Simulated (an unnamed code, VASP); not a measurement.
# TiAl in two plane-wave programs, part 2 of 2

Wanted: the spread between two codes on one cell, functional and k mesh. The cell is taken from a series of runs on this material, whose earlier steps may have relaxed, scaled, displaced or heated it; both programs get it as it stands.

VASP 6.6.1 and the unnamed code.

So far. Step 5 (VASP: single point, PBEsol, pair 2): The run ends at a pressure of 0.40 GPa, with forces up to 0.18 eV/Å. Step 6 (unnamed code: single point, PBEsol, pair 2): The run ends at a pressure of 0.34 GPa, with forces up to 0.18 eV/Å.

### 7. Comparison

Compared:

```tsv
quantity	unnamed code	VASP	difference
pressure (GPa)	0.34	0.40	-0.05
```

Forces (eV/Å; atoms numbered as in POSCAR):

```tsv
atom	unnamed code x, y, z	VASP x, y, z
Ti1	0.000, 0.051, 0.051	0.000, 0.053, 0.053
Ti2	0.000, -0.051, -0.051	0.000, -0.053, -0.053
Al3	0.000, -0.128, -0.128	0.000, -0.127, -0.127
Al4	0.000, 0.128, 0.128	0.000, 0.127, 0.127
```

The forces differ by 1.7 meV/Å r.m.s., which is 2.2 % of the r.m.s. force of 0.079 eV/Å (both taken over all components).

### 8. VASP: single point, PBEsol, pair 3

With cell and atoms fixed, the geometry can't cause a difference; cores, projectors, grids and the points listed under the comparison can.

INCAR reads:

```
SYSTEM = TiAl
PREC = Accurate
ENCUT = 500
EDIFF = 1E-06
NELM = 120
ISMEAR = 1
SIGMA = 0.2
LREAL = .FALSE.
ALGO = Normal
GGA = PS
NBANDS = 21
LASPH = .TRUE.
LORBIT = 11
LWAVE = .FALSE.
LCHARG = .FALSE.
ISIF = 2
GGA_COMPAT = .FALSE.
KPAR = 2
```

POSCAR reads:

```
TiAl
1.0
   -3.1556724881      0.0000000000      0.0000000000
    0.0000000000     -3.1556724881     -3.1556724881
    0.0000000000     -3.1556724881      3.1556724881
Ti Al
2 2
Direct
    0.5000000000      0.9508805860      0.5000000000
    0.5000000000      0.5491194140      0.0000000000
    0.0000000000      0.0492964629      0.0000000000
    0.0000000000      0.4507035371      0.5000000000
```

KPOINTS reads:

```
Automatic mesh
0
Gamma
14 10 10
0 0 0
```

The projector-augmented-wave data sets are Ti_sv and Al (PBE family, release 64).

Started as:

```bash
$ mpirun -np 2 vasp_std
```

Numbers of over 12 decimals in the logs are rounded to 6 here.

What it wrote:

```text
[... set-up lines as in an earlier step ...]
 entering main loop
       N       E                     dE             d eps       ncg     rms          rms(c)
DAV:   1     0.295615511660E+03    0.29562E+03   -0.14337E+04 12128   0.150E+03
DAV:   2     0.448602539019E+01   -0.29113E+03   -0.28457E+03 12181   0.447E+02
DAV:   3    -0.269987054560E+02   -0.31485E+02   -0.30545E+02 23050   0.122E+02
DAV:   4    -0.293335505479E+02   -0.23348E+01   -0.23083E+01 15940   0.313E+01
[...]
DAV:  11    -0.260171870006E+02   -0.15539E-03   -0.50370E-04 18344   0.204E-01    0.151E-02
DAV:  12    -0.260171920525E+02   -0.50520E-05   -0.28659E-05 16652   0.431E-02    0.776E-03
DAV:  13    -0.260171920781E+02   -0.25580E-07   -0.17675E-06 11462   0.156E-02
   1 F= -.26017192E+02 E0= -.26011617E+02  d E =-.167250E-01
```

From OUTCAR (step 8):

```text
  Total       -1.5130528      1.2582328      1.2582328      0.0000000      1.1725570      0.0000000
  in kB      -38.5708235     32.0749376     32.0749376      0.0000000     29.8908860      0.0000000
  external PRESSURE =       8.5263506 kB  Pullay stress =       0.0000000 kB

 POSITION                                       TOTAL-FORCE (eV/Angst)
 -----------------------------------------------------------------------------------
     -1.57784     -4.57850     -1.42283         0.000000     -0.099552     -0.099552
     -1.57784     -1.73284     -1.73284         0.000000      0.099552      0.099552
      0.00000     -0.15556     -0.15556         0.000000     -0.148009     -0.148009
      0.00000     -3.00011      0.15556         0.000000      0.148009      0.148009
 -----------------------------------------------------------------------------------
    total drift:                               -0.000000      0.000000     -0.000000

  FREE ENERGIE OF THE ION-ELECTRON SYSTEM (eV)
  ---------------------------------------------------
  free  energy   TOTEN  =       -26.0171920781 eV

  energy  without entropy=      -26.0004670346  energy(sigma->0) =      -26.01161706

[... 2 parts as in an earlier step ...]

[... 1 further part left out ...]
[key lines of the parts left out:]
E-fermi :   8.7258
```

The run ends at a pressure of 0.85 GPa, with forces up to 0.21 eV/Å.

### 9. The unnamed code: single point, PBEsol, pair 3

The same cell, functional, mesh and smearing now go to the unnamed code, which takes its cutoff from its data sets.

The cell is taken from a series of runs on this material, whose earlier steps may have relaxed, scaled, displaced or heated it; both programs get it as it stands.

input.yaml reads:

```yaml
crystal:
  lattice:
    - [-3.1556724881, 0.0, 0.0]
    - [0.0, -3.1556724881, -3.1556724881]
    - [0.0, -3.1556724881, 3.1556724881]
  atoms:
    - { symbol: Ti, position: [0.5, -0.049119414, 0.5] }
    - { symbol: Ti, position: [0.5, 0.549119414, 0.0] }
    - { symbol: Al, position: [0.0, 1.0492964629, 0.0] }
    - { symbol: Al, position: [0.0, 0.4507035371, 0.5] }
kpoints:
  mp_grid: { grid: [14, 10, 10] }
hamiltonian:
  xc: pbesol
  pseudopotentials: { kind: paw, paw: { folder: soft_1 }, xc_functional: pbe }
scf:
  occupations: { method: methfessel_paxton, width: 0.2 }
output:
  forces: true
  stress: true
  eigenvalues: true
```

Started as:

```bash
$ dft run input.yaml --threads 4 --pin off --max-ram 10240MiB --backend cpu --events-out ev --progress --plain --runs-dir out
```

What it wrote:

```text
[...]
Crystal: 4 atoms, lattice volume = 62.850 Å³
Basis set: ecut = 420 eV, 1243 PW (Γ), exchange–correlation on 48×60×60 points (8 copies of the dense FFT grid, shifted against one another)
Bands: 19, of which v1, the nominal top of the filled ones, is band 15 counted from 1 (14 counted from 0)
Symmetry: 8 space group operations
[...]
k-points: 288 of 1400
[...]
--- Band table (eV; the first three rows and the last of 288) ---
  k-point 0: bands = [... 11 lower, 9.3969, 10.1298, 10.1976, 10.4108, 12.2546, 12.3359, 13.3112, 13.5964]
  k-point 1: bands = [... 11 lower, 9.4178, 10.1811, 10.2232, 10.6658, 12.2455, 12.3523, 13.3000, 13.3091]
  k-point 2: bands = [... 11 lower, 9.4748, 10.1791, 10.2861, 11.1031, 12.2277, 12.3936, 12.7780, 13.2496]
  k-point 287: bands = [... 11 lower, 9.2152, 9.3756, 9.3756, 10.4466, 10.4466, 12.2972, 12.2972, 12.6132]
[key lines of the parts left out:]
SCF converged after 8 iterations
Free energy (F): -5998.059477 eV
Fermi energy:    11.412127 eV
P = ⅓ Tr σ = 0.8048 GPa (8.048 kbar)
```

Run time: 6.1 s. Hardware: 4 threads of Arm Neoverse V1, shared host; peak memory 0.55 GiB.

The run ends at a pressure of 0.80 GPa, with forces up to 0.21 eV/Å.

### 10. Comparison

Compared:

```tsv
quantity	unnamed code	VASP	difference
pressure (GPa)	0.80	0.85	-0.05
```

Forces (eV/Å; atoms numbered as in POSCAR):

```tsv
atom	unnamed code x, y, z	VASP x, y, z
Ti1	0.000, -0.104, -0.104	0.000, -0.100, -0.100
Ti2	0.000, 0.104, 0.104	0.000, 0.100, 0.100
Al3	0.000, -0.150, -0.150	0.000, -0.148, -0.148
Al4	0.000, 0.150, 0.150	0.000, 0.148, 0.148
```

The forces differ by 2.7 meV/Å r.m.s., which is 2.6 % of the r.m.s. force of 0.103 eV/Å (both taken over all components).

### 11. What came out

```json
{"r.m.s. force difference (single point, PBEsol, pair 1)": "0.79 meV/Å", "r.m.s. force difference (single point, PBEsol, pair 2)": "1.7 meV/Å", "r.m.s. force difference (single point, PBEsol, pair 3)": "2.7 meV/Å"}
```

**Reading.** The r.m.s. force difference is 2.7 meV/Å (single point, PBEsol, pair 3), within the 12 meV/Å picked in this series as the mark of a large difference. 4 further pairs of this series are not shown here. Such differences can come from data sets, numerical settings and the points named under the comparisons, not from the functional's error against experiment.

[Lines on the potential files, build, host, timing and source positions are cut from VASP's logs without a mark.]

[Logs are printed without paths, hosts, clocks, repeated set-up lines and the standing remarks that a program may print on its own settings, such as how far it seeks lower states.]

[Hosts, paths, dates, database ids (printed as entryN), source tags and the programs' standing remarks are cut or masked in the printed files.]

[VASP runs that did not converge can be left out without a line of their own.]
